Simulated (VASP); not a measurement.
# Gap, carriers and strain in K2Se, part 2 of 8

The runs below take K2Se at its given cell and follow the band edges through several levels. The start is a cell from a database of measured crystal structures.

VASP 6.6.1, plane waves and PAW; the level of theory is named at each step.

So far, least gap on mesh and path (eV): step 3 (bands on a dense mesh) 1.90.

**4. Effective masses**

Level of this step: LDA; plane waves and PAW (K_sv, Se) (VASP).

Masses follow from the curvature at each edge; two step lengths test the parabola and the numerical noise.

Contents of INCAR:

```
SYSTEM = K2Se
PREC = Accurate
ENCUT = 400
EDIFF = 1E-08
NELM = 100
ISMEAR = 0
SIGMA = 0.02
LREAL = .FALSE.
ALGO = Normal
GGA = CA
NBANDS = 18
LORBIT = 11
LWAVE = .FALSE.
LCHARG = .FALSE.
KPAR = 4
```

Contents of POSCAR:

```
K2Se
1.0
    0.0000000000      3.8380000000      3.8380000000
    3.8380000000      0.0000000000      3.8380000000
    3.8380000000      3.8380000000      0.0000000000
K Se
2 1
Direct
    0.2500000000      0.2500000000      0.2500000000
    0.7500000000      0.7500000000      0.7500000000
    0.0000000000      0.0000000000      0.0000000000
```

Contents of KPOINTS:

```
Automatic mesh
0
Gamma
6 6 6
0 0 0
```

Contents of KPOINTS_OPT:

```
points round the band edges
26
Reciprocal
  0.5000000000   0.5000000000   0.0000000000 1
  0.0000000000   0.0000000000   0.0000000000 1
  0.5000000000   0.4951133066  -0.0048866934 1
  0.5000000000   0.5048866934   0.0048866934 1
  0.4951133066   0.5000000000  -0.0048866934 1
  0.5048866934   0.5000000000   0.0048866934 1
  0.4951133066   0.4951133066   0.0000000000 1
  0.5048866934   0.5048866934   0.0000000000 1
  0.5000000000   0.4816748999  -0.0183251001 1
  0.5000000000   0.5183251001   0.0183251001 1
  0.4816748999   0.5000000000  -0.0183251001 1
  0.5183251001   0.5000000000   0.0183251001 1
  0.4816748999   0.4816748999   0.0000000000 1
  0.5183251001   0.5183251001   0.0000000000 1
  0.0000000000  -0.0048866934  -0.0048866934 1
  0.0000000000   0.0048866934   0.0048866934 1
 -0.0048866934   0.0000000000  -0.0048866934 1
  0.0048866934   0.0000000000   0.0048866934 1
 -0.0048866934  -0.0048866934   0.0000000000 1
  0.0048866934   0.0048866934   0.0000000000 1
  0.0000000000  -0.0183251001  -0.0183251001 1
  0.0000000000   0.0183251001   0.0183251001 1
 -0.0183251001   0.0000000000  -0.0183251001 1
  0.0183251001   0.0000000000   0.0183251001 1
 -0.0183251001  -0.0183251001   0.0000000000 1
  0.0183251001   0.0183251001   0.0000000000 1
```

PAW data sets: K_sv and Se (LDA family, release 64).

Command:

```console
> mpirun -np 4 vasp_std
```

Output:

```text
[... set-up lines as in an earlier step ...]
 entering main loop
       N       E                     dE             d eps       ncg     rms          rms(c)
[... 12 cycles as in an earlier step ...]
DAV:  13    -0.986120666272E+01    0.86181E-05   -0.55872E-05   890   0.260E-02    0.745E-03
DAV:  14    -0.986120720450E+01   -0.54178E-06   -0.20129E-06   738   0.828E-03    0.464E-03
DAV:  15    -0.986120718131E+01    0.23188E-07   -0.20162E-07  1036   0.239E-03    0.250E-03
DAV:  16    -0.986120717892E+01    0.23970E-08   -0.29264E-08   606   0.993E-04
   1 F= -.98612072E+01 E0= -.98612072E+01  d E =-.125871E-12
 Start KPOINTS_OPT (optional k-point list driver)
k-point batch [1-16\26]
       N       E                     dE             ncg
DAV:   1    -0.271634663777E+04   -0.10331E+05      576
DAV:   2    -0.476538339036E+04   -0.20490E+04      600
DAV:   3    -0.495304990636E+04   -0.18767E+03     1054
DAV:   4    -0.495894945503E+04   -0.58995E+01      832
DAV:   5    -0.495912215960E+04   -0.17270E+00     1010
DAV:   6    -0.495912320473E+04   -0.10451E-02      888
DAV:   7    -0.495912322323E+04   -0.18504E-04     1032
DAV:   8    -0.495912322350E+04   -0.26337E-06      876
DAV:   9    -0.495912322351E+04   -0.14872E-07      890
DAV:  10    -0.495912322351E+04   -0.13924E-08      748
k-point batch [17-26\26]
       N       E                     dE             ncg
DAV:   1     0.563518699682E+03   -0.20560E+04      360
DAV:   2    -0.711331097757E+03   -0.12748E+04      380
DAV:   3    -0.824376814143E+03   -0.11305E+03      662
DAV:   4    -0.827060526821E+03   -0.26837E+01      414
DAV:   5    -0.827220932984E+03   -0.16041E+00      632
DAV:   6    -0.827221944487E+03   -0.10115E-02      500
DAV:   7    -0.827221963604E+03   -0.19117E-04      702
DAV:   8    -0.827221963772E+03   -0.16849E-06      512
DAV:   9    -0.827221963785E+03   -0.12691E-07      496
DAV:  10    -0.827221963785E+03    0.56730E-10      450
```

Wall time 20 s (4 MPI ranks of AMD EPYC 7R43, shared host); peak memory 0.63 GiB.

Parts of OUTCAR (step 4):

```text
The static configuration has the point symmetry O_h .

 Found     16 irreducible k-points:

   NELECT =      24.0000    total number of electrons

 E-fermi :  -0.7759

 k-point     1 :       0.0000    0.0000    0.0000
  band No.  band energies     occupation
    ...
      8     -13.4365      2.00000
      9     -10.9300      2.00000
     10      -1.0103      2.00000
     11      -1.0103      2.00000
     12      -1.0103      2.00000
     13       1.0354      0.00000
     14       4.2792      0.00000
     15       4.2792      0.00000
     16       6.2927      0.00000
     17       6.2927      0.00000
    ...

 k-point     2 :       0.1667    0.0000    0.0000
  band No.  band energies     occupation
    ...
      8     -13.4507      2.00000
      9     -10.8834      2.00000
     10      -1.2421      2.00000
     11      -0.9836      2.00000
     12      -0.9836      2.00000
     13       1.6191      0.00000
     14       4.2944      0.00000
     15       4.2944      0.00000
     16       5.6686      0.00000
     17       6.2274      0.00000
    ...

  Total       -1.0128372     -1.0128372     -1.0128372      0.0000000      0.0000000     -0.0000000
  in kB      -14.3517654    -14.3517654    -14.3517654      0.0000000      0.0000000     -0.0000000
  external PRESSURE =     -14.3517654 kB  Pullay stress =       0.0000000 kB

 POSITION                                       TOTAL-FORCE (eV/Angst)
 -----------------------------------------------------------------------------------
      1.91900      1.91900      1.91900        -0.000000     -0.000000     -0.000000
      5.75700      5.75700      5.75700         0.000000      0.000000      0.000000
      0.00000      0.00000      0.00000        -0.000000     -0.000000     -0.000000
 -----------------------------------------------------------------------------------
    total drift:                                0.000000      0.000000      0.000000

  FREE ENERGIE OF THE ION-ELECTRON SYSTEM (eV)
  ---------------------------------------------------
  free  energy   TOTEN  =        -9.8612071789 eV

  energy  without entropy=       -9.8612071789  energy(sigma->0) =       -9.86120718

[... 9 parts as in an earlier step ...]

[... 5 further parts left out ...]
```

This step gave:

* SCF cycles: 16
* bands: 18
* irreducible k-points: 16
* Fermi energy: -0.7759 eV
* pressure: -1.435 GPa

Central differences; holes have negative curvature. Effective masses along the Cartesian axes:

```
edge  band from the gap  direction  step (Å⁻¹)  mass (electron masses)
 VBM                 -1          x       0.008                  -11.46
 VBM                 -2          x       0.008                  -1.145
 VBM                 -1          y       0.008                  -11.46
 VBM                 -2          y       0.008                  -1.145
 VBM                 -1          z       0.008                  -8.008
 VBM                 -2          z       0.008                  -8.008
 VBM                 -1          x        0.03                  -11.36
 VBM                 -2          x        0.03                  -1.147
 VBM                 -1          y        0.03                  -11.36
 VBM                 -2          y        0.03                  -1.147
 VBM                 -1          z        0.03                  -8.007
 VBM                 -2          z        0.03                  -8.007
 CBM                  1          x       0.008                  0.3009
 CBM                  1          y       0.008                  0.3009
 CBM                  1          z       0.008                  0.3009
 CBM                  1          x        0.03                  0.3021
 CBM                  1          y        0.03                  0.3021
 CBM                  1          z        0.03                  0.3021
```

The run ends at a pressure of -1.44 GPa.

**5. Bands with spin-orbit coupling**

This step: LDA, spin-orbit coupling; plane waves and PAW (K_sv, Se) (VASP 6.6.1).

Spin-orbit coupling can split and shift the band edges, more so for heavy elements, so the bands are solved again with spinors.

Contents of INCAR:

```
SYSTEM = K2Se
PREC = Accurate
ENCUT = 400
EDIFF = 1E-06
NELM = 100
ISMEAR = 0
SIGMA = 0.02
LREAL = .FALSE.
ALGO = Normal
GGA = CA
LNONCOLLINEAR = .TRUE.
MAGMOM = 0 0 0 0 0 0 0 0 0
NBANDS = 36
GGA_COMPAT = .FALSE.
LASPH = .TRUE.
LSORBIT = .TRUE.
LORBIT = 11
LWAVE = .FALSE.
LCHARG = .FALSE.
KPAR = 4
ISIF = 2
```

POSCAR is that of step 4.

KPOINTS is that of step 4.

Contents of KPOINTS_OPT:

```
Line mode
16
Line-mode
Reciprocal
  0.00000000   0.00000000   0.00000000 GAMMA
  0.50000000   0.00000000   0.50000000 X

  0.50000000   0.00000000   0.50000000 X
  0.50000000   0.25000000   0.75000000 W

  0.50000000   0.25000000   0.75000000 W
  0.37500000   0.37500000   0.75000000 K

  0.37500000   0.37500000   0.75000000 K
  0.00000000   0.00000000   0.00000000 GAMMA

  0.00000000   0.00000000   0.00000000 GAMMA
  0.50000000   0.50000000   0.50000000 L

  0.50000000   0.50000000   0.50000000 L
  0.62500000   0.25000000   0.62500000 U

  0.62500000   0.25000000   0.62500000 U
  0.50000000   0.25000000   0.75000000 W

  0.50000000   0.25000000   0.75000000 W
  0.50000000   0.50000000   0.50000000 L

  0.50000000   0.50000000   0.50000000 L
  0.37500000   0.37500000   0.75000000 K

  0.62500000   0.25000000   0.62500000 U
  0.50000000   0.00000000   0.50000000 X
```

Command:

```console
> mpirun -np 4 vasp_ncl
```

Output:

```text
[... set-up lines as in an earlier step ...]
 entering main loop
       N       E                     dE             d eps       ncg     rms          rms(c)
DAV:   1     0.152756195626E+03    0.15276E+03   -0.91085E+03  1152   0.943E+02
DAV:   2     0.301787768489E+01   -0.14974E+03   -0.14224E+03  1368   0.315E+02
DAV:   3    -0.103545254391E+02   -0.13372E+02   -0.13303E+02  1776   0.728E+01
DAV:   4    -0.109364695360E+02   -0.58194E+00   -0.57962E+00  1772   0.147E+01
DAV:   5    -0.109555336069E+02   -0.19064E-01   -0.19062E-01  1692   0.208E+00    0.530E+00
DAV:   6    -0.999438258266E+01    0.96115E+00   -0.14658E+00  1464   0.645E+00    0.422E+00
DAV:   7    -0.989205333522E+01    0.10233E+00   -0.66018E-01  1432   0.316E+00    0.279E+00
DAV:   8    -0.989069878292E+01    0.13546E-02   -0.14337E-01  1588   0.163E+00    0.144E+00
DAV:   9    -0.989090438319E+01   -0.20560E-03   -0.82973E-03  1380   0.532E-01    0.404E-01
DAV:  10    -0.988939402878E+01    0.15104E-02   -0.94758E-03  1524   0.345E-01    0.149E-01
DAV:  11    -0.989001676917E+01   -0.62274E-03   -0.13126E-03  1352   0.192E-01    0.574E-02
DAV:  12    -0.989002022123E+01   -0.34521E-05   -0.91979E-05  1852   0.526E-02    0.373E-02
DAV:  13    -0.989003080088E+01   -0.10580E-04   -0.19309E-05  1324   0.173E-02    0.259E-02
DAV:  14    -0.989004191070E+01   -0.11110E-04   -0.74927E-06  1048   0.121E-02    0.634E-03
DAV:  15    -0.989004195541E+01   -0.44704E-07   -0.21720E-07  1096   0.411E-03
   1 F= -.98900420E+01 E0= -.98900420E+01  d E =-.171854E-26  mag=     0.0000     0.0000    -0.0000
 Start KPOINTS_OPT (optional k-point list driver)
k-point batch [1-16\160]
       N       E                     dE             ncg
DAV:   1    -0.242359417221E+04   -0.64273E+04     1152
DAV:   2    -0.474244979424E+04   -0.23189E+04     1360
DAV:   3    -0.494746865092E+04   -0.20502E+03     1784
DAV:   4    -0.495812169227E+04   -0.10653E+02     1776
DAV:   5    -0.495848201530E+04   -0.36032E+00     1664
DAV:   6    -0.495848769724E+04   -0.56819E-02     1800
DAV:   7    -0.495848781122E+04   -0.11398E-03     1616
DAV:   8    -0.495848781596E+04   -0.47434E-05     1444
DAV:   9    -0.495848781605E+04   -0.88813E-07     1120
[...]
k-point batch [145-160\160]
       N       E                     dE             ncg
DAV:   1    -0.237316704622E+04   -0.11131E+05     1152
DAV:   2    -0.474021620961E+04   -0.23670E+04     1360
DAV:   3    -0.495005782748E+04   -0.20984E+03     1792
DAV:   4    -0.496182229603E+04   -0.11764E+02     1888
DAV:   5    -0.496215134413E+04   -0.32905E+00     1644
DAV:   6    -0.496215574286E+04   -0.43987E-02     1764
DAV:   7    -0.496215585340E+04   -0.11054E-03     1728
DAV:   8    -0.496215585498E+04   -0.15746E-05     1352
DAV:   9    -0.496215585506E+04   -0.86387E-07     1128
```

Elapsed: 3.4 min, on 4 MPI ranks; peak memory 1.4 GiB.

Parts of OUTCAR (step 5):

```text
   k-points           NKPTS =     16   k-points in BZ     NKDIM =     16   number of bands    NBANDS=     36

   NELECT =      24.0000    total number of electrons

 E-fermi :  -0.6297

 k-point     1 :       0.0000    0.0000    0.0000
  band No.  band energies     occupation
    ...
     20      -1.2112      1.00000
     21      -0.9140      1.00000
     22      -0.9140      1.00000
     23      -0.9140      1.00000
     24      -0.9140      1.00000
     25       1.0351      0.00000
     26       1.0351      0.00000
     27       4.2789      0.00000
     28       4.2789      0.00000
     29       4.2789      0.00000
    ...

  Total       -1.0077389     -1.0077389     -1.0077389      0.0000000      0.0000000     -0.0000000
  in kB      -14.2795224    -14.2795224    -14.2795224      0.0000000      0.0000000     -0.0000000
  external PRESSURE =     -14.2795224 kB  Pullay stress =       0.0000000 kB

 POSITION                                       TOTAL-FORCE (eV/Angst)
 -----------------------------------------------------------------------------------
      1.91900      1.91900      1.91900         0.000000      0.000000      0.000000
      5.75700      5.75700      5.75700        -0.000000     -0.000000     -0.000000
      0.00000      0.00000      0.00000        -0.000000      0.000000     -0.000000
 -----------------------------------------------------------------------------------
    total drift:                                0.000000      0.000000      0.000000

  FREE ENERGIE OF THE ION-ELECTRON SYSTEM (eV)
  ---------------------------------------------------
  free  energy   TOTEN  =        -9.8900419554 eV

  energy  without entropy=       -9.8900419554  energy(sigma->0) =       -9.89004196

 Spin-Orbit-Coupling matrix elements
 Ion:    1  E_soc:     -0.0088728
 Ion:    2  E_soc:     -0.0088728
 Ion:    3  E_soc:     -0.0401316

 magnetization (x)
# of ion       s       p       d       tot
------------------------------------------
    1        0.000   0.000   0.000   0.000
    2       -0.000   0.000   0.000  -0.000
    3        0.000   0.000   0.000   0.000
--------------------------------------------------
tot          0.000   0.000   0.000   0.000

 magnetization (y)
# of ion       s       p       d       tot
------------------------------------------
    1        0.000   0.000   0.000   0.000
    2        0.000   0.000   0.000   0.000
    3        0.000   0.000   0.000   0.000
--------------------------------------------------
tot          0.000   0.000   0.000   0.000

 magnetization (z)
# of ion       s       p       d       tot
------------------------------------------
    1       -0.000   0.000   0.000  -0.000
    2       -0.000   0.000   0.000  -0.000
    3        0.000   0.000  -0.000   0.000
--------------------------------------------------
tot         -0.000   0.000  -0.000  -0.000

[... 7 parts as in an earlier step ...]

[... 9 further parts left out ...]
```

LASPH is switched on together with spin-orbit coupling, so the change from the scalar run holds both.

This step gave:

* SCF cycles: 15
* bands: 36
* free energy (TOTEN): -9.890 eV
* Fermi energy: -0.6297 eV
* pressure: -1.428 GPa
* least gap on mesh and path: 1.810 eV
* least direct gap on mesh and path: 1.949 eV

The spin moment in the PAW sphere vanishes on all atoms.

On-site spin-orbit energy by atom:

```
atom  on-site spin-orbit energy (eV)
  K1                         -0.0089
  K2                         -0.0089
 Se3                         -0.0401
```

The electronic bands at the labelled points (eV, zero at the valence-band top; v1 is the highest filled band, c1 the lowest empty one):

```
          point     v4     v3     v2     v1    c1    c2    c3    c4
              Γ  -0.14  -0.14  -0.14  -0.14  1.81  1.81  5.05  5.05
0.47 of the way  -0.24  -0.24  -0.07  -0.07  3.08  3.08  4.54  4.54
              X  -0.17  -0.17   0.00   0.00  3.09  3.09  4.64  4.64
0.47 of the way  -0.24  -0.24  -0.05  -0.05  3.19  3.19  4.78  4.78
              W  -0.43  -0.43  -0.09  -0.09  3.34  3.34  5.22  5.22
0.47 of the way  -0.38  -0.38  -0.08  -0.08  3.34  3.34  4.98  4.98
              K  -0.34  -0.34  -0.06  -0.06  3.34  3.34  4.85  4.85
0.47 of the way  -0.28  -0.28  -0.09  -0.09  3.43  3.43  4.82  4.82
              Γ  -0.14  -0.14  -0.14  -0.14  1.81  1.81  5.05  5.05
0.47 of the way  -0.25  -0.25  -0.09  -0.09  2.81  2.81  5.10  5.10
              L  -0.21  -0.21  -0.03  -0.03  4.18  4.18  4.42  4.42
0.53 of the way  -0.32  -0.32  -0.07  -0.07  3.79  3.79  4.67  4.67
              U  -0.34  -0.34  -0.06  -0.06  3.34  3.34  4.85  4.85
0.47 of the way  -0.37  -0.37  -0.08  -0.08  3.34  3.34  4.95  4.95
              W  -0.43  -0.43  -0.09  -0.09  3.34  3.34  5.22  5.22
0.47 of the way  -0.36  -0.36  -0.08  -0.08  3.69  3.69  4.80  4.80
              L  -0.21  -0.21  -0.03  -0.03  4.18  4.18  4.42  4.42
0.47 of the way  -0.30  -0.30  -0.07  -0.07  3.88  3.88  4.58  4.58
              K  -0.34  -0.34  -0.06  -0.06  3.34  3.34  4.85  4.85
      jump to U  -0.34  -0.34  -0.06  -0.06  3.34  3.34  4.85  4.85
0.47 of the way  -0.22  -0.22  -0.03  -0.03  3.17  3.17  4.73  4.73
              X  -0.17  -0.17   0.00   0.00  3.09  3.09  4.64  4.64
```

Of the projections kept (K, Se), the largest for each band there; the rest of the weight can lie on other orbitals:

```
point       v4       v3       v2       v1      c1      c2       c3       c4
    Γ  Se 0.93  Se 0.93  Se 0.93  Se 0.93  K 0.51  K 0.51   K 0.94   K 0.94
    X  Se 0.92  Se 0.92  Se 0.92  Se 0.92  K 0.91  K 0.91   K 0.91   K 0.91
    W  Se 0.90  Se 0.90  Se 0.91  Se 0.91  K 0.79  K 0.79   K 0.69   K 0.69
    K  Se 0.90  Se 0.90  Se 0.92  Se 0.92  K 0.79  K 0.79   K 0.76   K 0.76
    Γ  Se 0.93  Se 0.93  Se 0.93  Se 0.93  K 0.51  K 0.51   K 0.94   K 0.94
    L  Se 0.93  Se 0.93  Se 0.93  Se 0.93  K 0.68  K 0.68  Se 0.61  Se 0.61
```

(Part 2 of 8 ends here.)

[Lines on the potential files, build, host, timing and source positions are cut from VASP's logs without a mark.]

[Logs are printed without paths, hosts, clocks, repeated set-up lines and the standing remarks that a program may print on its own settings, such as how far it seeks lower states.]

[Hosts, paths, dates, database ids (printed as entryN), source tags and the programs' standing remarks are cut or masked in the printed files.]

[In band tables of VASP the shares of atoms and orbitals are scaled to a sum of 1 inside the atoms' spheres.]
